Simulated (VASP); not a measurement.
# SrMg (P4/mmm) in VASP: notebook

The runs below take SrMg through single point, with PBEsol.

Program: VASP 6.6.1. These are calculated values, not measurements. Logs are shortened: lines on timing, memory, paths and dates and some standing lists are left out, and cuts for length are marked.

### 1 The cell of the first run

Symmetry: P4/mmm, No. 123, tetragonal system. Conventional cell: a = 4.017 Å, b = 4.017 Å, c = 3.900 Å, α = 90.00°, β = 90.00°, γ = 90.00°. Within 4.5 Å of Sr (site symmetry 4/mmm) lie 8 Mg at 3.45 Å and 6 Sr at 3.90 to 4.02 Å. Within 4.5 Å of Mg (site symmetry 4/mmm) lie 8 Sr at 3.45 Å and 6 Mg at 3.90 to 4.02 Å.

### 2 Single point, PBEsol (strain +0.030 along x and y, +0.000 along z)

Input file INCAR:

```
SYSTEM = SrMg
  PREC = Accurate
  ENCUT = 520
  EDIFF = 1E-6
  ISMEAR = 0
  SIGMA = 0.15
  LREAL = .FALSE.
  LASPH = .TRUE.
  NELM = 60
  ALGO = Fast
  ISIF = 2
  LWAVE = .FALSE.
  LCHARG = .FALSE.
  GGA = PS
  NBANDS = 13
```

Input file KPOINTS:

```
Automatic mesh
0
G
  12 12 12
  0 0 0
```

Input file POSCAR:

```
SrMg
1.0
    4.0170000000      0.0000000000      0.0000000000
    0.0000000000      4.0170000000      0.0000000000
    0.0000000000      0.0000000000      3.9000000000
Sr Mg
1 1
Direct
    0.5000000000      0.5000000000      0.5000000000
    0.0000000000      0.0000000000      0.0000000000
```

Potentials or basis: VASP PAW PBE potentials, release 64 (Sr_sv, Mg).

On the command line:

```console
$ cat potpaw_PBE.64/Sr_sv/POTCAR potpaw_PBE.64/Mg/POTCAR > POTCAR
$ mpirun -np 1 vasp_std > vasp.out
```

OUTCAR:

```text
SYSTEM = SrMg
   PREC = Accurate
   ENCUT = 520
   EDIFF = 1E-6
   ISMEAR = 0
   LREAL = .FALSE.
   LASPH = .TRUE.
   NELM = 60
   ISIF = 2
   GGA = PS

 ion  position               nearest neighbor table
   1  0.500  0.500  0.500-   2 3.45   2 3.45   2 3.45   2 3.45   2 3.45   2 3.45   2 3.45   2 3.45

   2  0.000  0.000  0.000-   1 3.45   1 3.45   1 3.45   1 3.45   1 3.45   1 3.45   1 3.45   1 3.45

  LATTYP: Found a simple tetragonal cell.
 ALAT       =     4.0170000000
 C/A-ratio  =     0.9708737864

  Lattice vectors:

 A1 = (   4.0170000000,   0.0000000000,   0.0000000000)
 A2 = (   0.0000000000,   4.0170000000,   0.0000000000)
 A3 = (   0.0000000000,   0.0000000000,   3.9000000000)

Analysis of symmetry for initial positions (statically):
=====================================================================
 Subroutine PRICEL returns:
 Original cell was already a primitive cell.

 Routine SETGRP: Setting up the symmetry group for a
 simple tetragonal supercell.

 Subroutine GETGRP returns: Found 16 space group operations
 (whereof 16 operations were pure point group operations)
 out of a pool of 16 trial point group operations.

The static configuration has the point symmetry D_4h.

Analysis of symmetry for dynamics (positions and initial velocities):
=====================================================================
 Subroutine PRICEL returns:
 Original cell was already a primitive cell.

 Routine SETGRP: Setting up the symmetry group for a
 simple tetragonal supercell.

 Subroutine GETGRP returns: Found 16 space group operations
 (whereof 16 operations were pure point group operations)
 out of a pool of 16 trial point group operations.

The dynamic configuration has the point symmetry D_4h.

 Subroutine INISYM returns: Found 16 space group operations
 (whereof 16 operations are pure point group operations),
 and found     1 'primitive' translations

----------------------------------------------------------------------------------------

                                     Primitive cell

  volume of cell :      62.9315

  direct lattice vectors                    reciprocal lattice vectors
     4.017000000  0.000000000  0.000000000     0.248941997  0.000000000  0.000000000
     0.000000000  4.017000000  0.000000000     0.000000000  0.248941997  0.000000000
     0.000000000  0.000000000  3.900000000     0.000000000  0.000000000  0.256410256

  length of vectors
     4.017000000  4.017000000  3.900000000     0.248941997  0.248941997  0.256410256

  position of ions in fractional coordinates (direct lattice)
     0.500000000  0.500000000  0.500000000
     0.000000000  0.000000000  0.000000000

[... 91 lines left out ...]
   ISMEAR =     0;   SIGMA  =   0.15  broadening in eV -4-tet -1-fermi 0-gaus
   EFERMI_NEDOS =   21; number of points for ismear=-14 and -15
   IALGO  =     68    algorithm
   IMIX   =      4    mixing-type and parameters
     AMIX     =   0.40;   BMIX     =  1.00
     AMIX_MAG =   1.60;   BMIX_MAG =  1.00
  volume/ion in A,a.u.               =      31.47       212.34
  Fermi-wavevector in a.u.,A,eV,Ry     =   0.942278  1.780648 12.080453  0.887888
  Thomas-Fermi vector in A             =   2.069872
   LORBIT       =      0    0 simple, 1 ext, 2 COOP (PROOUT), +10 PAW based schemes
   GGA     = PS    functional components
   LHFCALC =     F    Hartree Fock is set to
   AEXX    =    0.0000 exact exchange contribution
   IVDW    =     0    specifies the selected vdW correction
   LEPSILON=     F    determine dielectric tensor
   LRPA    =     F    only Hartree local field effects (RPA)
 non-spin polarized calculation
 RMM-DIIS sequential band-by-band and
 Gauss-broadening in eV      SIGMA  =   0.15
  energy-cutoff  :      520.00
  volume of cell :       62.93
 maximum number of plane-waves:      1719
 NGX is ok and might be reduce to    30
   NGX = 15   NGY = 15   NGZ = 15

 number of electron      12.0000000 magnetization

 Free energy of the ion-electron system (eV)
  ---------------------------------------------------
  ext. energy  EPLUGINS =         0.00000000
  ---------------------------------------------------
  free energy    TOTEN  =        -3.62871920 eV

  energy without entropy =       -3.61022238  energy(sigma->0) =       -3.61947079

 E-fermi :   2.4125     XC(G=0):  -8.5149

 val. band max:        2.4120496504   @ k =   0.5000   0.5000   0.0833
 cond. band min:       2.4196480498   @ k =   0.0833   0.0000   0.2500
 fundamental gap:      0.0075983993
 Fermi energy:         2.4125364489

 k-point     1 :       0.0000    0.0000    0.0000
  band No.  band energies     occupation
      1     -33.1468      2.00000
      2     -15.1281      2.00000
      3     -15.1281      2.00000
      4     -15.1070      2.00000
      5      -2.7033      2.00000
      6       3.0858      0.00000
      7       3.1596      0.00000
      8       6.4877      0.00000
      9       6.4877      0.00000
     10       6.9984      0.00000
     11       7.2572      0.00000
     12       7.4708      0.00000
     13       7.4708      0.00000
[... 354 lines left out ...]
  band No.  band energies     occupation
      1     -33.1270      2.00000
      2     -15.3167      2.00000
      3     -15.2714      2.00000
      4     -15.0738      2.00000
      5      -0.2266      2.00000
      6       1.4926      2.00000
      7       2.7136      0.00453
      8       3.9640      0.00000
      9       5.6261      0.00000
     10       6.1418      0.00000
     11       8.1490      0.00000
     12       8.4289      0.00000
     13       9.9593      0.00000

 [... further k-points ...]

------------------------ aborting loop because EDIFF is reached ----------------------------------------

  FORCE on cell =-STRESS in cart. coord.  units (eV):
  Direction    XX          YY          ZZ          XY          YZ          ZX
  --------------------------------------------------------------------------------------
  -------------------------------------------------------------------------------------
  Total        1.1097502      1.1097502      1.2248761      0.0000000     -0.0000000     -0.0000000
  in kB       28.2531923     28.2531923     31.1841894      0.0000000     -0.0000000     -0.0000000
  external PRESSURE =      29.2301914 kB  Pullay stress =       0.0000000 kB

 VOLUME and BASIS-vectors are now :
 -----------------------------------------------------------------------------
  energy-cutoff  :      520.00
  volume of cell :       62.93
      direct lattice vectors                 reciprocal lattice vectors
     4.017000000  0.000000000  0.000000000     0.248941997  0.000000000  0.000000000
     0.000000000  4.017000000  0.000000000     0.000000000  0.248941997  0.000000000
     0.000000000  0.000000000  3.900000000     0.000000000  0.000000000  0.256410256

 POSITION                                       TOTAL-FORCE (eV/Angst)
 -----------------------------------------------------------------------------------
      2.00850      2.00850      1.95000         0.000000      0.000000      0.000000
      0.00000      0.00000      0.00000         0.000000      0.000000      0.000000
 -----------------------------------------------------------------------------------
    total drift:                                0.000000      0.000000      0.000000

  FREE ENERGIE OF THE ION-ELECTRON SYSTEM (eV)
  ---------------------------------------------------
  free  energy   TOTEN  =        -3.6287191978 eV

  energy  without entropy=       -3.6102223773  energy(sigma->0) =       -3.61947079
```

Run time: 6.2 min. Hardware: 1 thread of Intel Xeon 8259CL, shared host; peak memory 0.31 GiB.

Results:

```yaml
Free_energy: -3.6287 eV
Pressure: 2.9 GPa
Band_gap_on_the_k_mesh: zero (bands 6 and 7 overlap by 1.40 eV)
```

Stress tensor (GPa, compression positive):
```
2.83 0.00 0.00
0.00 2.83 0.00
0.00 0.00 3.12
```

Caveat: the cell differs from its parent crystal (strain +0.030 along x and y, +0.000 along z); the PAW data sets were made with another functional, which shifts forces and pressure a little.

(Continued in part 2 of 2.)
